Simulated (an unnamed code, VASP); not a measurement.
# CsSrF3 in two plane-wave programs

Aim: how closely do two programs agree when they are given the same cell, functional and k mesh? The cell is taken from a series of runs on this material, whose earlier steps may have relaxed, scaled, displaced or heated it; both programs get it as it stands.

Calculated with the unnamed code; plane waves, with VASP 6.6.1 beside it; PBEsol.

**1. The starting structure**

The structure is cubic, space group Pm-3m (No. 221). Conventional cell: a = 4.689 Å, b = 4.689 Å, c = 4.689 Å, α = 90.00°, β = 90.00°, γ = 90.00°. Nearest to Cs lie 12 F at 3.32 Å. Nearest to Sr lie 6 F at 2.34 Å. F has 2 Sr at 2.34 Å and 4 Cs at 3.32 Å nearest. Farther neighbours and most contacts between anions are not listed.

**2. VASP: zone-centre phonons, PBEsol**

Second derivatives magnify differences that forces hide, and they need a tight electronic threshold.

Lines of VASP's logs that name or quote its potential files are left out.

Input file INCAR:

```
SYSTEM = CsSrF3
PREC = Accurate
ENCUT = 600
EDIFF = 1E-08
NELM = 120
ISMEAR = 0
SIGMA = 0.01
LREAL = .FALSE.
ALGO = Normal
GGA = PS
NBANDS = 26
LORBIT = 11
LWAVE = .FALSE.
LCHARG = .FALSE.
ISIF = 2
IBRION = 8
LEPSILON = .TRUE.
LASPH = .TRUE.
GGA_COMPAT = .FALSE.
EFERMI = MIDGAP
KPAR = 2
```

Input file POSCAR:

```
CsSrF3
1.0
    4.6893390374      0.0000000000      0.0000000000
    0.0000000000      4.6893390374      0.0000000000
    0.0000000000      0.0000000000      4.6893390374
Cs Sr F
1 1 3
Direct
    0.0000000000      0.0000000000      0.0000000000
    0.5000000000      0.5000000000      0.5000000000
    0.0000000000      0.5000000000      0.5000000000
    0.5000000000      0.0000000000      0.5000000000
    0.5000000000      0.5000000000      0.0000000000
```

Input file KPOINTS:

```
Automatic mesh
0
Gamma
6 6 6
0 0 0
```

PAW data sets: Cs_sv, Sr_sv and F (PBE family, release 64).

The run is started by

```
$ mpirun -np 2 vasp_std
```

Numbers of over 12 decimals in the logs are rounded to 6 here.

Output:

```text
[banner, memory and clock lines left out]
running    2 mpi-ranks, on    1 nodes
 distrk:  each k-point on    1 cores,    2 groups
 distr:  one band on    1 cores,    1 groups

 POSCAR found type information on POSCAR CsSrF
 POSCAR found :  3 types and       5 ions
|                                                                             |
|               ----> ADVICE to this user running VASP <----                  |
|                                                                             |
|     You enforced a specific xc type in the INCAR file but a different       |
|     [... a line on the potential file left out ...]
|     I HOPE YOU KNOW WHAT YOU ARE DOING!                                     |
|                                                                             |

 LDA part: xc-table for (Slater+PW92), standard interpolation
 POSCAR, INCAR and KPOINTS ok, starting setup
 FFT: planning ... GRIDC
 FFT: planning ... GRID_SOFT
 FFT: planning ... GRID
 WAVECAR not read
 entering main loop
       N       E                     dE             d eps       ncg     rms          rms(c)
DAV:   2    -0.846555799309E+01   -0.30847E+03   -0.30109E+03  1284   0.332E+02
DAV:   3    -0.278397658079E+02   -0.19374E+02   -0.19327E+02  1348   0.870E+01
DAV:   4    -0.287014020963E+02   -0.86164E+00   -0.86061E+00  1752   0.111E+01
DAV:   5    -0.287073814836E+02   -0.59794E-02   -0.59791E-02  1276   0.881E-01    0.232E+01
DAV:   6    -0.258262185048E+02    0.28812E+01   -0.11152E+01  1090   0.259E+01    0.197E+01
DAV:   7    -0.257618076023E+02    0.64411E-01   -0.15418E+00  1356   0.667E+00    0.914E+00
DAV:   8    -0.256938841030E+02    0.67923E-01   -0.18181E-01  1322   0.334E+00    0.144E+00
DAV:   9    -0.256859430806E+02    0.79410E-02   -0.71114E-02  1334   0.150E+00    0.506E-01
DAV:  10    -0.256864018600E+02   -0.45878E-03   -0.98811E-03  1316   0.667E-01    0.254E-01
DAV:  11    -0.256864897963E+02   -0.87936E-04   -0.40060E-04  1308   0.123E-01    0.379E-02
DAV:  12    -0.256865272548E+02   -0.37459E-04   -0.12661E-04  1268   0.641E-02    0.134E-02
DAV:  13    -0.256865289830E+02   -0.17282E-05   -0.13447E-05  1256   0.225E-02    0.372E-03
DAV:  14    -0.256865289298E+02    0.53185E-07   -0.16724E-06  1264   0.829E-03    0.149E-03
DAV:  15    -0.256865289557E+02   -0.25880E-07   -0.26672E-07  1372   0.324E-03    0.863E-04
DAV:  16    -0.256865289516E+02    0.40855E-08   -0.13381E-08  1022   0.662E-04
   1 F= -.25686529E+02 E0= -.25686529E+02  d E =0.000000E+00
 Linear response reoptimize wavefunctions to high precision
DAV:   1    -0.256865289577E+02   -0.60672E-08   -0.26810E-09   934   0.328E-04
DAV:   2    -0.256865289578E+02   -0.58208E-10   -0.40439E-10   622   0.984E-05
 Linear response G [H, r] |phi>, progress :
  Direction:   1
       N       E                     dE             d eps       ncg     rms
RMM:   1    -0.134811221782E+03   -0.13481E+03    0.70143E+02  1962   0.112E+02
RMM:   2    -0.138731298898E+03   -0.39201E+01   -0.15503E+01  1872   0.183E+01
RMM:   3    -0.139097423411E+03   -0.36612E+00   -0.19592E+00  2073   0.395E+00
RMM:   4    -0.139142662999E+03   -0.45240E-01   -0.41534E-01  2212   0.126E+00
RMM:   5    -0.139153400819E+03   -0.10738E-01   -0.13615E-01  2242   0.542E-01
RMM:   6    -0.139157317616E+03   -0.39168E-02   -0.43023E-02  2264   0.242E-01
RMM:   7    -0.139157442744E+03   -0.12513E-03    0.17330E-02  2198   0.103E-01
RMM:   8    -0.139157710125E+03   -0.26738E-03   -0.19425E-02  2232   0.503E-02
RMM:   9    -0.139157694976E+03    0.15150E-04    0.18773E-02  2142   0.243E-02
RMM:  10    -0.139157565979E+03    0.12900E-03    0.61738E-03  2036   0.129E-02
RMM:  11    -0.139157603502E+03   -0.37522E-04    0.50287E-03  1942   0.749E-03
RMM:  12    -0.139157598884E+03    0.46173E-05    0.46044E-03  1888   0.466E-03
RMM:  13    -0.139157606871E+03   -0.79872E-05    0.24102E-03  1839   0.311E-03
RMM:  14    -0.139157602383E+03    0.44881E-05    0.27470E-03  1765   0.227E-03
RMM:  15    -0.139157599461E+03    0.29222E-05    0.20897E-03  1710   0.182E-03
RMM:  16    -0.139157614742E+03   -0.15281E-04    0.24000E-03  1660   0.155E-03
RMM:  17    -0.139157591661E+03    0.23081E-04    0.18215E-03  1614   0.139E-03
RMM:  18    -0.139157608663E+03   -0.17002E-04    0.15872E-03  1589   0.129E-03
RMM:  19    -0.139157598918E+03    0.97446E-05    0.11933E-03  1588   0.122E-03
RMM:  20    -0.139157608516E+03   -0.95978E-05    0.12827E-03  1591   0.118E-03
RMM:  21    -0.139157604488E+03    0.40288E-05    0.99341E-04  1605   0.115E-03
RMM:  22    -0.139157609192E+03   -0.47047E-05    0.10170E-03  1600   0.113E-03
 Linear response G [H, r] |phi>, progress :
  Direction:   2
       N       E                     dE             d eps       ncg     rms
RMM:   1    -0.144248215069E+03   -0.14425E+03    0.63822E+02  1965   0.112E+02
[...]
RMM:  12    -0.411500492934E+00   -0.11692E-05    0.28397E-07  3981   0.361E-04    0.574E-05
RMM:  13    -0.411500362823E+00    0.13011E-06    0.37545E-08  3344   0.164E-04    0.215E-05
RMM:  14    -0.411500388223E+00   -0.25400E-07   -0.34773E-08  3044   0.990E-05    0.140E-05
RMM:  15    -0.411500479198E+00   -0.90975E-07   -0.12254E-10  2532   0.723E-05    0.213E-06
 change of polarisation eV/A/(eV/A) component  1 :     0.751    -0.038    -0.037
[...]
RMM:  13    -0.411500420590E+00    0.12532E-06   -0.64178E-07  3436   0.159E-04    0.202E-05
RMM:  14    -0.411500420580E+00    0.10334E-10   -0.31034E-07  3027   0.966E-05    0.998E-06
 change of polarisation eV/A/(eV/A) component  3 :    -0.031    -0.045     0.751
 dielectric tensor                  component  3 :    -0.054    -0.079     2.317
 Linear response DOF=           4
 Linear response progress:
  Degree of freedom:   1/  4
       N       E                     dE             d eps       ncg     rms          rms(c)
RMM:   1    -0.189044096646E+00   -0.18904E+00    0.87089E-02  4011   0.101E+00
RMM:   2    -0.190634837684E+00   -0.15907E-02   -0.28576E-03  3497   0.194E-01    0.228E-02
RMM:   3    -0.190779857790E+00   -0.14502E-03   -0.51149E-05  3753   0.340E-02    0.964E-03
RMM:   4    -0.190818993917E+00   -0.39136E-04   -0.13122E-05  3916   0.161E-02    0.200E-03
RMM:   5    -0.190815516700E+00    0.34772E-05   -0.14263E-06  4049   0.495E-03    0.707E-04
RMM:   6    -0.190810596260E+00    0.49204E-05   -0.19483E-07  4304   0.136E-03    0.401E-04
RMM:   7    -0.190804809579E+00    0.57867E-05   -0.36870E-09  4163   0.649E-04    0.115E-04
RMM:   8    -0.190804532334E+00    0.27724E-06    0.46459E-08  4340   0.265E-04    0.326E-05
RMM:   9    -0.190804730106E+00   -0.19777E-06   -0.34218E-07  4511   0.108E-04    0.203E-05
RMM:  10    -0.190804824307E+00   -0.94201E-07    0.81130E-08  4382   0.528E-05    0.108E-05
RMM:  11    -0.190804818361E+00    0.59462E-08   -0.76338E-08  4450   0.292E-05    0.409E-06
 first order change of Fermi-energy  -0.96291E-04
 force on displaced ion       1 direction 1 :  -0.746   0.000  -0.000
 Born effective charge ion    1 direction 1 :   1.308   0.000   0.000
 Linear response progress:
  Degree of freedom:   2/  4
       N       E                     dE             d eps       ncg     rms          rms(c)
RMM:   1    -0.300614973348E+00   -0.30061E+00    0.40062E-01  3527   0.233E+00
RMM:   2    -0.302821651286E+00   -0.22067E-02   -0.37868E-02  3497   0.554E-01    0.470E-01
RMM:   3    -0.304194963041E+00   -0.13733E-02   -0.46906E-03  3838   0.196E-01    0.319E-01
RMM:   4    -0.304315536532E+00   -0.12057E-03   -0.72288E-04  3523   0.125E-01    0.359E-02
RMM:   5    -0.304477414414E+00   -0.16188E-03   -0.12937E-04  4018   0.332E-02    0.216E-02
RMM:   6    -0.304533315384E+00   -0.55901E-04   -0.78164E-06  4149   0.977E-03    0.800E-03
RMM:   7    -0.304515521097E+00    0.17794E-04   -0.66140E-06  4224   0.386E-03    0.209E-03
RMM:   8    -0.304506579037E+00    0.89421E-05   -0.11400E-05  4426   0.144E-03    0.526E-04
RMM:   9    -0.304505259901E+00    0.13191E-05    0.73958E-06  4393   0.617E-04    0.979E-05
RMM:  10    -0.304505561628E+00   -0.30173E-06    0.57009E-06  4544   0.237E-04    0.478E-05
RMM:  11    -0.304505219923E+00    0.34171E-06    0.32870E-06  4524   0.104E-04    0.168E-05
RMM:  12    -0.304505144852E+00    0.75071E-07    0.10901E-06  4539   0.480E-05    0.330E-06
RMM:  13    -0.304505108995E+00    0.35857E-07    0.49916E-07  4345   0.265E-05    0.653E-06
RMM:  14    -0.304505045580E+00    0.63415E-07    0.26650E-07  4026   0.170E-05    0.216E-06
RMM:  15    -0.304505025578E+00    0.20002E-07    0.12272E-07  3940   0.130E-05    0.159E-06
RMM:  16    -0.304505030484E+00   -0.49057E-08    0.60014E-08  3501   0.110E-05    0.146E-06
 first order change of Fermi-energy   0.46750E-04
 force on displaced ion       2 direction 1 :  -8.791  -0.000   0.000
 Born effective charge ion    2 direction 1 :   2.470   0.000   0.000
 Linear response progress:
  Degree of freedom:   3/  4
       N       E                     dE             d eps       ncg     rms          rms(c)
RMM:   1    -0.543041405222E+00   -0.54304E+00    0.57551E-01  3564   0.305E+00
RMM:   2    -0.536854830588E+00    0.61866E-02   -0.27715E-02  3244   0.510E-01    0.623E-01
RMM:   3    -0.538827751664E+00   -0.19729E-02   -0.81460E-03  3584   0.173E-01    0.363E-01
RMM:   4    -0.540836023743E+00   -0.20083E-02   -0.14615E-03  3526   0.108E-01    0.257E-02
RMM:   5    -0.540847609570E+00   -0.11586E-04   -0.12987E-04  4178   0.226E-02    0.179E-02
RMM:   6    -0.540827860726E+00    0.19749E-04   -0.15341E-05  3840   0.113E-02    0.389E-03
RMM:   7    -0.540814882559E+00    0.12978E-04   -0.24101E-06  4229   0.362E-03    0.280E-03
RMM:   8    -0.540816293196E+00   -0.14106E-05   -0.11452E-06  4115   0.168E-03    0.945E-04
RMM:   9    -0.540820613957E+00   -0.43208E-05   -0.19867E-06  4066   0.676E-04    0.201E-04
RMM:  10    -0.540821760265E+00   -0.11463E-05   -0.85225E-07  4504   0.255E-04    0.851E-05
RMM:  11    -0.540821863589E+00   -0.10332E-06   -0.32969E-07  4587   0.972E-05    0.685E-05
RMM:  12    -0.540821948275E+00   -0.84686E-07   -0.15436E-07  4298   0.550E-05    0.887E-06
RMM:  13    -0.540821956188E+00   -0.79134E-08   -0.83308E-08  4313   0.272E-05    0.794E-06
 first order change of Fermi-energy  -0.15789E-03
 force on displaced ion       3 direction 1 :  -8.940   0.000  -0.000
 Born effective charge ion    3 direction 1 :  -1.712   0.000   0.000
 Linear response progress:
  Degree of freedom:   4/  4
       N       E                     dE             d eps       ncg     rms          rms(c)
RMM:   1    -0.537958822260E+00   -0.53796E+00    0.59818E-01  5810   0.318E+00
RMM:   2    -0.535488096048E+00    0.24707E-02   -0.74314E-03  5150   0.382E-01    0.103E-01
RMM:   3    -0.536709469383E+00   -0.12214E-02   -0.46779E-04  5319   0.948E-02    0.570E-02
RMM:   4    -0.538266716178E+00   -0.15572E-02   -0.30353E-04  5259   0.812E-02    0.111E-02
RMM:   5    -0.538278176614E+00   -0.11460E-04   -0.21076E-05  6131   0.168E-02    0.370E-03
RMM:   6    -0.538227811747E+00    0.50365E-04   -0.21704E-06  6089   0.630E-03    0.107E-03
RMM:   7    -0.538234212261E+00   -0.64005E-05   -0.56802E-07  6521   0.264E-03    0.564E-04
RMM:   8    -0.538225671569E+00    0.85407E-05   -0.63954E-08  6604   0.106E-03    0.214E-04
RMM:   9    -0.538226750222E+00   -0.10787E-05   -0.20748E-07  6687   0.488E-04    0.625E-05
RMM:  10    -0.538226932407E+00   -0.18219E-06    0.21255E-08  7249   0.197E-04    0.421E-05
RMM:  11    -0.538226783472E+00    0.14893E-06    0.11016E-08  7137   0.950E-05    0.112E-05
RMM:  12    -0.538226783028E+00    0.44417E-09    0.83247E-08  7532   0.413E-05    0.700E-06
 first order change of Fermi-energy   0.46498E-04
 force on displaced ion       3 direction 2 :   0.000  -0.340   0.000
 Born effective charge ion    3 direction 2 :   0.000  -1.034   0.000
 Born effective charges drift removed
 Linear response finished
```

[end of part 1 of 3]

[Lines on the potential files, build, host, timing and source positions are cut from VASP's logs without a mark.]

[Logs are printed without paths, hosts, clocks, repeated set-up lines and the standing remarks that a program may print on its own settings, such as how far it seeks lower states.]

[Hosts, paths, dates, database ids (printed as entryN), source tags and the programs' standing remarks are cut or masked in the printed files.]

[VASP runs that did not converge can be left out without a line of their own.]
